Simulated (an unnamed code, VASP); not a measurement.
# Cross-check of SnS between VASP and the unnamed code, part 2 of 2

Wanted: the spread between two codes on one cell, functional and k mesh.  The cell comes out of the VASP series on this material, whose earlier steps may have relaxed, scaled or displaced it; both programs get it as it stands.

VASP 6.6.1 and the unnamed code.

So far. Step 4 (Comparison): The walks stopped with 0.00 GPa left in the unnamed code and -0.02 GPa in VASP; each walk ends within a tolerance, so the volume difference is uncertain by about these residues over the bulk modulus, most in soft cells.

**6. VASP: band structure, PBE0**

Level of this step: PBE0; plane waves and PAW (Sn_d, S) (VASP).

The same cell, functional, mesh and smearing now go to VASP, with its own data sets and cutoff.

Contents of INCAR:

```
SYSTEM = SnS
PREC = Accurate
ENCUT = 350
EDIFF = 1E-06
NELM = 100
ISMEAR = 0
SIGMA = 0.03
LREAL = .FALSE.
ALGO = Normal
LHFCALC = .TRUE.
AEXX = 0.25
GGA = PE
LASPH = .TRUE.
NBANDS = 16
PRECFOCK = Fast
HFRCUT = -1
LORBIT = 11
LWAVE = .FALSE.
LCHARG = .FALSE.
KPAR = 4
```

Contents of POSCAR:

```
SnS
1.0
    0.0000000000      2.9000000000      2.9000000000
    2.9000000000      0.0000000000      2.9000000000
    2.9000000000      2.9000000000      0.0000000000
Sn S
1 1
Direct
    0.5000000000      0.5000000000      0.5000000000
    0.0000000000      0.0000000000      0.0000000000
```

Contents of KPOINTS:

```
Automatic mesh
0
Gamma
4 4 4
0 0 0
```

Contents of KPOINTS_OPT:

```
Line mode
10
Line-mode
Reciprocal
  0.00000000   0.00000000   0.00000000 GAMMA
  0.50000000   0.00000000   0.50000000 X

  0.50000000   0.00000000   0.50000000 X
  0.50000000   0.25000000   0.75000000 W

  0.50000000   0.25000000   0.75000000 W
  0.37500000   0.37500000   0.75000000 K

  0.37500000   0.37500000   0.75000000 K
  0.00000000   0.00000000   0.00000000 GAMMA

  0.00000000   0.00000000   0.00000000 GAMMA
  0.50000000   0.50000000   0.50000000 L

  0.50000000   0.50000000   0.50000000 L
  0.62500000   0.25000000   0.62500000 U

  0.62500000   0.25000000   0.62500000 U
  0.50000000   0.25000000   0.75000000 W

  0.50000000   0.25000000   0.75000000 W
  0.50000000   0.50000000   0.50000000 L

  0.50000000   0.50000000   0.50000000 L
  0.37500000   0.37500000   0.75000000 K

  0.62500000   0.25000000   0.62500000 U
  0.50000000   0.00000000   0.50000000 X
```

The projector-augmented-wave data sets are Sn_d and S (PBE family, release 64).

Launch:

```
$ mpirun -np 4 vasp_std
```

Numbers of over 12 decimals in the logs are rounded to 6 here.

The log of the run:

```text
[banner, memory and clock lines left out]
running    4 mpi-ranks, on    1 nodes
[...]
LDA part: xc-table for (Slater+PW92), standard interpolation
 found WAVECAR, reading the header
 POSCAR, INCAR and KPOINTS ok, starting setup
[...]
HFRCUT set to (new)   9.066475
 reading WAVECAR
 the WAVECAR file was read successfully
 initial charge from wavefunction
 entering main loop
       N       E                     dE             d eps       ncg     rms          rms(c)
DAV:   1    -0.114273833717E+02   -0.11427E+02   -0.10803E+00   312   0.127E+01    0.177E+00
DAV:   2    -0.114352129269E+02   -0.78296E-02   -0.68361E-02   272   0.162E+00    0.118E+00
DAV:   3    -0.114291016732E+02    0.61113E-02   -0.10459E-02   368   0.920E-01    0.750E-01
DAV:   4    -0.114285223935E+02    0.57928E-03   -0.37388E-03   320   0.463E-01    0.460E-01
[...]
DAV:   8    -0.114282471556E+02    0.87264E-05   -0.74697E-06   312   0.179E-02    0.382E-02
DAV:   9    -0.114282439286E+02    0.32270E-05   -0.15664E-06   264   0.994E-03    0.219E-02
DAV:  10    -0.114282430334E+02    0.89520E-06   -0.99750E-07   184   0.740E-03
   1 F= -.11428243E+02 E0= -.11428243E+02  d E =-.215624E-20
 Start KPOINTS_OPT (optional k-point list driver)
k-point batch [1-8\100]
       N       E                     dE             ncg
DAV:   1    -0.330387688248E+03   -0.23493E+04      272
DAV:   2    -0.137051108415E+04   -0.10401E+04      264
DAV:   3    -0.146242113545E+04   -0.91910E+02      328
DAV:   4    -0.146508738659E+04   -0.26663E+01      336
DAV:   5    -0.146514280403E+04   -0.55417E-01      360
DAV:   6    -0.146514484287E+04   -0.20388E-02      344
DAV:   7    -0.146514493715E+04   -0.94274E-04      360
DAV:   8    -0.146514494036E+04   -0.32141E-05      296
DAV:   9    -0.146514494048E+04   -0.11805E-06      272
[...]
k-point batch [97-100\100]
       N       E                     dE             ncg
DAV:   1     0.220788587035E+04   -0.24656E+04      136
DAV:   2     0.167725043093E+04   -0.53064E+03      144
DAV:   3     0.163139151378E+04   -0.45859E+02      152
DAV:   4     0.163012772653E+04   -0.12638E+01      168
DAV:   5     0.163009648626E+04   -0.31240E-01      200
DAV:   6     0.163009524801E+04   -0.12382E-02      192
DAV:   7     0.163009516114E+04   -0.86869E-04      224
DAV:   8     0.163009516031E+04   -0.83435E-06      160
```

Parts of OUTCAR (step 6):

```text
 POSITION                                       TOTAL-FORCE (eV/Angst)
 -----------------------------------------------------------------------------------
      2.90000      2.90000      2.90000        -0.000000     -0.000000      0.000000
      0.00000      0.00000      0.00000         0.000000      0.000000     -0.000000
 -----------------------------------------------------------------------------------
    total drift:                                0.000000      0.000002     -0.000001

  FREE ENERGIE OF THE ION-ELECTRON SYSTEM (eV)
  ---------------------------------------------------
  free  energy   TOTEN  =       -11.4282430334 eV

  energy  without entropy=      -11.4282430334  energy(sigma->0) =      -11.42824303

[... 3 further parts left out ...]
[key lines of the parts left out:]
E-fermi :   6.6124
```

The k-mesh is coarse for unscreened exact exchange, which converges slowly with it.

**7. Comparison**

What differs besides the data sets and the points named for the pairs above, as far as they apply: exact exchange at q = 0 is treated differently, which shows on coarse meshes; VASP keeps PBE cores, the unnamed code makes them for the functional; the cutoff is 420 eV in the unnamed code and 350 eV in VASP; VASP takes a coarser grid for exact exchange (PRECFOCK = Fast). Total energies have different zeros and are not compared.

Both answers:

| quantity | unnamed code | VASP | difference |
| --- | --- | --- | --- |
| gap over the path points (eV) | 0.306 | 0.344 | -0.038 |

Levels at points of the path, from each program's valence-band top (eV; 4 filled, then empty):

```
k (reciprocal lattice)                                 unnamed                                    VASP
     0.000 0.000 0.000  -5.88 -3.71 -3.71 -3.71 5.74 5.74 5.74  -5.89 -3.70 -3.70 -3.70 5.77 5.77 5.77
     0.500 0.000 0.500  -7.35 -7.05 -5.25 -5.25 3.51 6.44 6.44  -7.33 -7.00 -5.23 -5.23 3.51 6.45 6.45
     0.500 0.222 0.722  -8.35 -6.62 -6.29 -1.99 2.45 4.96 5.43  -8.35 -6.61 -6.27 -1.98 2.46 4.98 5.45
     0.403 0.347 0.750  -8.53 -6.82 -5.03 -3.23 3.54 4.53 5.76  -8.50 -6.81 -5.02 -3.22 3.54 4.54 5.79
     0.125 0.125 0.250  -7.58 -4.30 -3.40 -1.89 2.95 3.41 4.74  -7.56 -4.29 -3.40 -1.87 2.96 3.43 4.76
     0.278 0.278 0.278  -8.54 -3.59 -3.59 -1.46 2.46 3.03 3.03  -8.49 -3.59 -3.59 -1.44 2.46 3.05 3.05
     0.556 0.389 0.556  -9.59 -4.95 -3.90 -1.52 1.56 2.70 4.23  -9.58 -4.93 -3.88 -1.51 1.58 2.71 4.24
     0.583 0.250 0.667  -8.51 -6.80 -5.28 -2.96 3.31 4.58 5.72  -8.48 -6.79 -5.27 -2.94 3.32 4.59 5.75
     0.500 0.306 0.694  -8.71 -6.22 -5.94 -1.82 2.10 4.98 5.18  -8.70 -6.20 -5.93 -1.81 2.11 5.00 5.20
     0.500 0.472 0.528   -9.89 -3.66 -3.52 0.00 0.31 2.01 2.41   -9.88 -3.63 -3.49 0.00 0.34 2.03 2.43
```

Among the levels compared (up to four filled and three empty ones at each point), filled levels agree within 51 meV and empty ones within 39 meV.

**8. Outcome**

| Property | Result |
| --- | --- |
| difference in volume (relaxation of cell and atoms, LDA) | -0.16 % |
| difference in gap over the path points (band structure, PBE0) | -0.038 eV |

What this shows: The difference in gap over the path points is -0.038 eV (band structure, PBE0), within the 0.08 eV picked in this series as the mark of a large difference. Differences of this kind measure data sets and numerical settings, not the functional's error against experiment.

[Lines on the potential files, build, host, timing and source positions are cut from VASP's logs without a mark.]

[Logs are printed without paths, hosts, clocks, repeated set-up lines and the standing remarks that a program may print on its own settings, such as how far it seeks lower states.]

[Hosts, paths, dates, database ids (printed as entryN), source tags and the programs' standing remarks are cut or masked in the printed files.]
